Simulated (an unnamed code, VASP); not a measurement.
# Cross-check of CuF2 (CuF2 monolayer) between VASP and the unnamed code, part 2 of 2

Aim: how closely do two programs agree when they are given the same cell, functional and k mesh? The cell is taken from a series of runs on this material, whose earlier steps may have relaxed, scaled, displaced or heated it; both programs get it as it stands.

VASP 6.6.1 and the unnamed code.

So far: The structure; the unnamed code: single point, r2SCAN, DFT+U.

## (3) VASP: single point, r2SCAN, DFT+U

Level of this step: r2SCAN, DFT+U (Cu d 3.9 eV), spin-polarised from an antiferromagnetic start; plane waves and PAW (Cu, F) (VASP).

The same cell, functional, mesh and smearing now go to VASP, with its own data sets.

Lines of VASP's logs that name or quote its potential files are left out.

Input file INCAR:

```
SYSTEM = CuF2
PREC = Accurate
ENCUT = 580
EDIFF = 1E-06
NELM = 200
ISMEAR = -1
SIGMA = 0.03
LREAL = .FALSE.
ALGO = Normal
METAGGA = R2SCAN
LASPH = .TRUE.
NBANDS = 34
ISPIN = 2
MAGMOM = 0.8 -0.8 0.08 -0.08 -0 0
LDAU = .TRUE.
LDAUTYPE = 2
LDAUL = 2 -1
LDAUU = 3.9 0
LDAUJ = 0 0
LDAUPRINT = 1
LMAXMIX = 4
LORBIT = 11
LWAVE = .FALSE.
LCHARG = .FALSE.
ISIF = 2
GGA_COMPAT = .FALSE.
LMIXTAU = .TRUE.
KPAR = 2
```

Input file POSCAR:

```
CuF2
1.0
    3.8447819400      0.0000000000      0.0000000000
    0.0000000000      7.4655960000      0.0000000000
    0.0000000000      0.0000000000     15.0000000000
Cu F
2 4
Direct
    0.0000000000      0.0000000000      0.5000000000
    0.0000000000      0.5000000000      0.5000000000
    0.5000000000      0.0000000000      0.5000000000
    0.5000000000      0.5000000000      0.5000000000
    0.0000000000      0.2500000000      0.5000000000
    0.0000000000      0.7500000000      0.5000000000
```

Input file KPOINTS:

```
Automatic mesh
0
Gamma
7 4 1
0 0 0
```

Potentials, in the order of the species: Cu and F (PBE family, release 64).

On the command line:

```bash
$ mpirun -np 2 vasp_std
```

Numbers of over 12 decimals in the logs are rounded to 6 here.

Output:

```text
[banner, memory and clock lines left out]
running    2 mpi-ranks, on    1 nodes
 distrk:  each k-point on    1 cores,    2 groups
 distr:  one band on    1 cores,    1 groups

 POSCAR found type information on POSCAR CuF
 POSCAR found :  2 types and       6 ions
|                                                                             |
|               ----> ADVICE to this user running VASP <----                  |
|                                                                             |
|     You enforced a specific xc type in the INCAR file but a different       |
|     [... a line on the potential file left out ...]
|     I HOPE YOU KNOW WHAT YOU ARE DOING!                                     |
|                                                                             |

 LDA part: xc-table for (None), standard interpolation
 POSCAR, INCAR and KPOINTS ok, starting setup
 FFT: planning ... GRIDC
 FFT: planning ... GRID_SOFT
 FFT: planning ... GRID
 WAVECAR not read
 entering main loop
       N       E                     dE             d eps       ncg     rms          rms(c)
DAV:   1     0.551845572009E+03    0.55185E+03   -0.20094E+04  1632   0.130E+03
DAV:   2     0.595315619825E+02   -0.49231E+03   -0.44011E+03  2058   0.322E+02
DAV:   3    -0.531973958938E+02   -0.11273E+03   -0.11035E+03  2146   0.179E+02
DAV:   4    -0.588580973593E+02   -0.56607E+01   -0.56509E+01  2196   0.557E+01
DAV:   5    -0.589353291443E+02   -0.77232E-01   -0.77142E-01  2094   0.584E+00    0.151E+01
DAV:   6    -0.484562512045E+02    0.10479E+02   -0.34741E+01  2342   0.112E+02    0.531E+00
DAV:   7    -0.438143218117E+02    0.46419E+01   -0.55829E+00  2528   0.305E+01    0.400E+00
DAV:   8    -0.460461711612E+02   -0.22318E+01   -0.98818E-01  2396   0.274E+01    0.229E+00
DAV:   9    -0.429775397282E+02    0.30686E+01   -0.83042E-01  2384   0.173E+01    0.120E+00
DAV:  10    -0.431712965848E+02   -0.19376E+00   -0.25556E-01  2368   0.661E+00    0.470E-01
DAV:  11    -0.428032492350E+02    0.36805E+00   -0.76135E-02  2158   0.262E+00    0.193E-01
DAV:  12    -0.424935712592E+02    0.30968E+00   -0.62033E-02  2168   0.268E+00    0.129E-01
DAV:  13    -0.423631854442E+02    0.13039E+00   -0.16658E-02  1924   0.132E+00    0.944E-02
DAV:  14    -0.422193881809E+02    0.14380E+00   -0.90244E-02  1670   0.261E+00    0.126E-01
[...]
DAV:  27    -0.422055212539E+02   -0.15247E-02   -0.70135E-05  1708   0.839E-02    0.749E-03
DAV:  28    -0.422060922935E+02   -0.57104E-03   -0.22007E-04  1636   0.162E-01    0.478E-03
DAV:  29    -0.422072497074E+02   -0.11574E-02   -0.25105E-04  1636   0.153E-01    0.386E-03
DAV:  30    -0.422075964648E+02   -0.34676E-03   -0.28294E-05  1668   0.595E-02    0.308E-03
DAV:  31    -0.422079292266E+02   -0.33276E-03   -0.61790E-05  1634   0.713E-02    0.209E-03
DAV:  32    -0.422083689934E+02   -0.43977E-03   -0.82624E-05  1680   0.783E-02    0.173E-03
DAV:  33    -0.422083723313E+02   -0.33379E-05   -0.46268E-06  1564   0.225E-02    0.191E-03
DAV:  34    -0.422083731881E+02   -0.85688E-06   -0.42091E-06  1490   0.234E-02
   1 F= -.42208373E+02 E0= -.42208373E+02  d E =-.263585E-11  mag=     0.0000
```

From OUTCAR (step 3):

```text
ion  position               nearest neighbor table
   1  0.000  0.000  0.500-   5 1.87   6 1.87   3 1.92   3 1.92
   2  0.000  0.500  0.500-   5 1.87   6 1.87   4 1.92   4 1.92
   3  0.500  0.000  0.500-   1 1.92   1 1.92
   4  0.500  0.500  0.500-   2 1.92   2 1.92
   5  0.000  0.250  0.500-   1 1.87   2 1.87
   6  0.000  0.750  0.500-   1 1.87   2 1.87

  LATTYP: Found a simple orthorhombic cell.
 ALAT       =     3.8447819400
 B/A-ratio  =     1.9417475728
 C/A-ratio  =     3.9013916092

 Subroutine GETGRP returns: Found  8 space group operations
 (whereof  8 operations were pure point group operations)

The static configuration has the point symmetry D_2h.

 Found     12 irreducible k-points:

   k-points           NKPTS =     12   k-points in BZ     NKDIM =     12   number of bands    NBANDS=     34

   dimension x,y,z NGX =    30 NGY =   60 NGZ =  120
   dimension x,y,z NGXF=    60 NGYF=  120 NGZF=  240

   ENCUT  =  580.0 eV  42.63 Ry    6.53 a.u.   7.55 14.66 29.46*2*pi/ulx,y,z

   NELECT =      50.0000    total number of electrons

 k-points in reciprocal lattice and weights: Automatic mesh
   0.00000000  0.00000000  0.00000000       0.036
   0.14285714  0.00000000  0.00000000       0.071
   0.28571429  0.00000000  0.00000000       0.071
   0.42857143  0.00000000  0.00000000       0.071
   0.00000000  0.25000000  0.00000000       0.071
   0.14285714  0.25000000  0.00000000       0.143
   0.28571429  0.25000000  0.00000000       0.143
   0.42857143  0.25000000  0.00000000       0.143
   0.00000000  0.50000000  0.00000000       0.036
   0.14285714  0.50000000  0.00000000       0.071
   0.28571429  0.50000000  0.00000000       0.071
   0.42857143  0.50000000  0.00000000       0.071

atom =   1  type =  1  l = 2

 onsite density matrix

spin component  1

  0.9872 -0.0000  0.0000  0.0000  0.0000
 -0.0000  0.9812  0.0000 -0.0000  0.0000
  0.0000  0.0000  0.9684 -0.0000  0.0007
  0.0000 -0.0000 -0.0000  0.9796  0.0000
  0.0000  0.0000  0.0007  0.0000  1.0261

spin component  2

  0.9870  0.0000  0.0000  0.0000  0.0000
  0.0000  0.9799 -0.0000 -0.0000  0.0000
  0.0000 -0.0000  0.9598  0.0000 -0.0249
  0.0000 -0.0000  0.0000  0.9782  0.0000
  0.0000  0.0000 -0.0249  0.0000  0.2051

 occupancies and eigenvectors

  o =  0.2042  v =  0.0000  0.0000  0.0000  0.0000  0.0000  0.0000 -0.0000 -0.0329  0.0000 -0.9995      0.0000  0.0000  0.0000  0.0000  0.0000  0.0000  0.0000  0.0000  0.0000  0.0000
  o =  0.9607  v =  0.0000  0.0000  0.0000  0.0000  0.0000  0.0000 -0.0000 -0.9995 -0.0000  0.0329      0.0000  0.0000  0.0000  0.0000  0.0000  0.0000  0.0000  0.0000  0.0000  0.0000
  o =  0.9684  v =  0.0000  0.0000  0.9999  0.0000 -0.0122  0.0000  0.0000  0.0000  0.0000  0.0000      0.0000  0.0000  0.0000  0.0000  0.0000  0.0000  0.0000  0.0000  0.0000  0.0000
  o =  0.9782  v =  0.0000  0.0000  0.0000  0.0000  0.0000  0.0000  0.0000  0.0000 -1.0000 -0.0000      0.0000  0.0000  0.0000  0.0000  0.0000  0.0000  0.0000  0.0000  0.0000  0.0000
  o =  0.9796  v =  0.0000  0.0000 -0.0000  1.0000  0.0000  0.0000  0.0000  0.0000  0.0000  0.0000      0.0000  0.0000  0.0000  0.0000  0.0000  0.0000  0.0000  0.0000  0.0000  0.0000
  o =  0.9799  v =  0.0000  0.0000  0.0000  0.0000  0.0000  0.0000  1.0000 -0.0000  0.0000 -0.0000      0.0000  0.0000  0.0000  0.0000  0.0000  0.0000  0.0000  0.0000  0.0000  0.0000
  o =  0.9812  v =  0.0000  1.0000 -0.0000 -0.0000 -0.0000  0.0000  0.0000  0.0000  0.0000  0.0000      0.0000  0.0000  0.0000  0.0000  0.0000  0.0000  0.0000  0.0000  0.0000  0.0000
  o =  0.9870  v =  0.0000  0.0000  0.0000  0.0000  0.0000  1.0000  0.0000  0.0000  0.0000  0.0000      0.0000  0.0000  0.0000  0.0000  0.0000  0.0000  0.0000  0.0000  0.0000  0.0000
  o =  0.9872  v =  1.0000  0.0000  0.0000  0.0000  0.0000  0.0000  0.0000  0.0000  0.0000  0.0000      0.0000  0.0000  0.0000  0.0000  0.0000  0.0000  0.0000  0.0000  0.0000  0.0000
  o =  1.0261  v =  0.0000 -0.0000 -0.0122  0.0000 -0.9999  0.0000  0.0000  0.0000  0.0000  0.0000      0.0000  0.0000  0.0000  0.0000  0.0000  0.0000  0.0000  0.0000  0.0000  0.0000

atom =   2  type =  1  l = 2

 onsite density matrix

spin component  1

  0.9870  0.0000  0.0000  0.0000 -0.0000
  0.0000  0.9799 -0.0000  0.0000  0.0000
  0.0000 -0.0000  0.9598  0.0000 -0.0249
  0.0000  0.0000  0.0000  0.9782 -0.0000
 -0.0000  0.0000 -0.0249 -0.0000  0.2051

spin component  2

  0.9872 -0.0000  0.0000  0.0000  0.0000
 -0.0000  0.9812  0.0000  0.0000 -0.0000
  0.0000  0.0000  0.9684 -0.0000  0.0007
  0.0000  0.0000 -0.0000  0.9796  0.0000
  0.0000 -0.0000  0.0007  0.0000  1.0261

 occupancies and eigenvectors

  o =  0.2042  v =  0.0000 -0.0000  0.0329  0.0000  0.9995  0.0000  0.0000  0.0000  0.0000  0.0000      0.0000  0.0000  0.0000  0.0000  0.0000  0.0000  0.0000  0.0000  0.0000  0.0000
  o =  0.9607  v =  0.0000  0.0000 -0.9995 -0.0000  0.0329  0.0000  0.0000  0.0000  0.0000  0.0000      0.0000  0.0000  0.0000  0.0000  0.0000  0.0000  0.0000  0.0000  0.0000  0.0000
  o =  0.9684  v =  0.0000  0.0000  0.0000  0.0000  0.0000  0.0000 -0.0000  0.9999  0.0000 -0.0122      0.0000  0.0000  0.0000  0.0000  0.0000  0.0000  0.0000  0.0000  0.0000  0.0000
  o =  0.9782  v =  0.0000 -0.0000 -0.0000  1.0000 -0.0000  0.0000  0.0000  0.0000  0.0000  0.0000      0.0000  0.0000  0.0000  0.0000  0.0000  0.0000  0.0000  0.0000  0.0000  0.0000
  o =  0.9796  v =  0.0000  0.0000  0.0000  0.0000  0.0000  0.0000  0.0000 -0.0000  1.0000  0.0000      0.0000  0.0000  0.0000  0.0000  0.0000  0.0000  0.0000  0.0000  0.0000  0.0000
  o =  0.9799  v =  0.0000  1.0000  0.0000  0.0000  0.0000  0.0000  0.0000  0.0000  0.0000  0.0000      0.0000  0.0000  0.0000  0.0000  0.0000  0.0000  0.0000  0.0000  0.0000  0.0000
  o =  0.9812  v =  0.0000  0.0000  0.0000  0.0000  0.0000  0.0000  1.0000  0.0000 -0.0000 -0.0000      0.0000  0.0000  0.0000  0.0000  0.0000  0.0000  0.0000  0.0000  0.0000  0.0000
  o =  0.9870  v =  1.0000  0.0000  0.0000  0.0000  0.0000  0.0000  0.0000  0.0000  0.0000  0.0000      0.0000  0.0000  0.0000  0.0000  0.0000  0.0000  0.0000  0.0000  0.0000  0.0000
  o =  0.9872  v =  0.0000  0.0000  0.0000  0.0000  0.0000  1.0000  0.0000  0.0000  0.0000  0.0000      0.0000  0.0000  0.0000  0.0000  0.0000  0.0000  0.0000  0.0000  0.0000  0.0000
  o =  1.0261  v =  0.0000  0.0000  0.0000  0.0000  0.0000  0.0000 -0.0000 -0.0122  0.0000 -0.9999      0.0000  0.0000  0.0000  0.0000  0.0000  0.0000  0.0000  0.0000  0.0000  0.0000

 average (electrostatic) potential at core
       1 -81.8043       2 -81.8043       3 -87.2189       4 -87.2189       5 -87.6045
       6 -87.6045

 E-fermi :  -6.0231

 spin component 1
 k-point     1 :       0.0000    0.0000    0.0000
  band No.  band energies     occupation
    ...
     21      -7.8143      1.00000
     22      -7.6838      1.00000
     23      -7.4676      1.00000
     24      -7.3602      1.00000
     25      -7.2793      1.00000
     26      -3.6116      0.00000
     27      -0.9096      0.00000
     28       0.9658      0.00000
     29       1.3608      0.00000
     30       1.8946      0.00000
    ...

 k-point     2 :       0.1429    0.0000    0.0000
  band No.  band energies     occupation
    ...
     21      -7.6696      1.00000
     22      -7.6675      1.00000
     23      -7.4131      1.00000
     24      -7.3138      1.00000
     25      -7.2765      1.00000
     26      -3.3062      0.00000
     27      -0.5776      0.00000
     28       1.1289      0.00000
     29       1.5755      0.00000
     30       2.0823      0.00000
    ...

 k-point     3 :       0.2857    0.0000    0.0000
  band No.  band energies     occupation
    ...
     21      -7.3990      1.00000
     22      -7.3250      1.00000
     23      -7.2973      1.00000
     24      -7.2703      1.00000
     25      -7.1312      1.00000
     26      -2.7223      0.00000
     27       0.3093      0.00000
     28       1.5961      0.00000
     29       2.2128      0.00000
     30       2.6593      0.00000
    ...

 k-point     4 :       0.4286    0.0000    0.0000
  band No.  band energies     occupation
    ...
     21      -7.2653      1.00000
     22      -7.2078      1.00000
     23      -7.0835      1.00000
     24      -7.0667      1.00000
     25      -6.9348      1.00000
     26      -2.3252      0.00000
     27       1.3978      0.00000
     28       2.2272      0.00000
     29       2.7850      0.00000
     30       3.1490      0.00000
    ...

 k-point     5 :       0.0000    0.2500    0.0000
  band No.  band energies     occupation
    ...
     21      -7.7667      1.00000
     22      -7.6353      1.00000
     23      -7.5335      1.00000
     24      -7.4061      1.00000
     25      -7.3704      1.00000
     26      -3.5902      0.00000
     27      -0.6287      0.00000
     28       1.0988      0.00000
     29       1.1625      0.00000
     30       1.5366      0.00000
    ...

 k-point     6 :       0.1429    0.2500    0.0000
  band No.  band energies     occupation
    ...
     21      -7.7016      1.00000
     22      -7.6442      1.00000
     23      -7.4300      1.00000
     24      -7.3650      1.00000
     25      -7.3180      1.00000
     26      -3.2820      0.00000
     27      -0.3286      0.00000
     28       1.2582      0.00000
     29       1.3618      0.00000
     30       1.7501      0.00000
    ...

  Total       -5.3865216     -1.5205111     -0.1865484     -0.0000000      0.0000000      0.0000000
  in kB      -20.0443293     -5.6581273     -0.6941841     -0.0000000      0.0000000      0.0000000
  external PRESSURE =      -8.7988802 kB  Pullay stress =       0.0000000 kB

  energy-cutoff  :      580.00
  volume of cell :      430.55
      direct lattice vectors                 reciprocal lattice vectors
     3.844781940  0.000000000  0.000000000     0.260092774  0.000000000  0.000000000
     0.000000000  7.465596000  0.000000000     0.000000000  0.133947779  0.000000000
     0.000000000  0.000000000 15.000000000     0.000000000  0.000000000  0.066666667

 POSITION                                       TOTAL-FORCE (eV/Angst)
 -----------------------------------------------------------------------------------
      0.00000      0.00000      7.50000         0.000000     -0.000000     -0.000000
      0.00000      3.73280      7.50000         0.000000     -0.000000     -0.000000
      1.92239      0.00000      7.50000        -0.000000      0.000000      0.000000
      1.92239      3.73280      7.50000        -0.000000      0.000000      0.000000
      0.00000      1.86640      7.50000         0.000000     -0.000000      0.000000
      0.00000      5.59920      7.50000         0.000000     -0.000000      0.000000
 -----------------------------------------------------------------------------------
    total drift:                                0.000000      0.000000      0.000000

  FREE ENERGIE OF THE ION-ELECTRON SYSTEM (eV)
  ---------------------------------------------------
  free  energy   TOTEN  =       -42.2083731881 eV

  energy  without entropy=      -42.2083731881  energy(sigma->0) =      -42.20837319

 total charge
# of ion       s       p       d       tot
------------------------------------------
    1        0.302   0.336   9.034   9.673
    2        0.302   0.336   9.034   9.673
    3        1.729   4.388   0.000   6.116
    4        1.729   4.388   0.000   6.116
    5        1.730   4.403   0.000   6.133
    6        1.730   4.403   0.000   6.133
--------------------------------------------------
tot          7.523  18.253  18.069  43.845

 magnetization (x)
# of ion       s       p       d       tot
------------------------------------------
    1       -0.002   0.000   0.833   0.831
    2        0.002  -0.000  -0.833  -0.831
    3        0.005   0.063   0.000   0.068
    4       -0.005  -0.063   0.000  -0.068
    5        0.000   0.000   0.000   0.000
    6        0.000   0.000   0.000   0.000
--------------------------------------------------
tot          0.000   0.000   0.000   0.000

[... 1 further part left out ...]
```

The magnetic state follows from one typed start and may not be the lowest.

## (4) Side by side

Known differences besides the potentials themselves: VASP starts from the moments at which the unnamed code ended; U acts on the PAW sphere in VASP and on atomic orbitals in the unnamed code, so only states and trends compare; VASP keeps PBE cores, the unnamed code makes them for the functional; the data sets hold 66 valence electrons in the unnamed code (on its default PAW (the set named soft_2) files) and 50 in VASP; the cutoff is 500 eV in the unnamed code and 580 eV in VASP; site moments are counted in spheres of each program's own size. Total energies have different zeros and are not compared.

The two programs side by side:

```csv
quantity,unnamed code,VASP,difference
gap on the k mesh (eV),2.826,3.146,-0.320
moment on Cu1 (μB),0.80,0.83,-0.03
moment on Cu2 (μB),-0.80,-0.83,+0.03
moment on F3 (μB),0.07,0.07,+0.01
moment on F4 (μB),-0.07,-0.07,-0.01
```

A gap on the mesh is an upper bound, since the band edges may lie between its points. Where the cell holds vacuum, a pressure given here is an average over it and none of the material.

## (5) Outcome

| Property | Result |
| --- | --- |
| difference in gap on the k mesh (single point, r2SCAN, DFT+U) | -0.32 eV |

**Reading.** The difference in gap on the k mesh is -0.32 eV (single point, r2SCAN, DFT+U). The data sets hold unlike numbers of valence electrons (66 in the unnamed code and 50 in VASP), so part of the differences may come from the potentials. What causes the difference of the single point, r2SCAN, DFT+U pair stays open here. How closely two codes agree says nothing of how well the functional describes the real material.

[Lines on the potential files, build, host, timing and source positions are cut from VASP's logs without a mark.]

[Logs are printed without paths, hosts, clocks, repeated set-up lines and the standing remarks that a program may print on its own settings, such as how far it seeks lower states.]

[Hosts, paths, dates, database ids (printed as entryN), source tags and the programs' standing remarks are cut or masked in the printed files.]

[VASP runs that did not converge can be left out without a line of their own.]
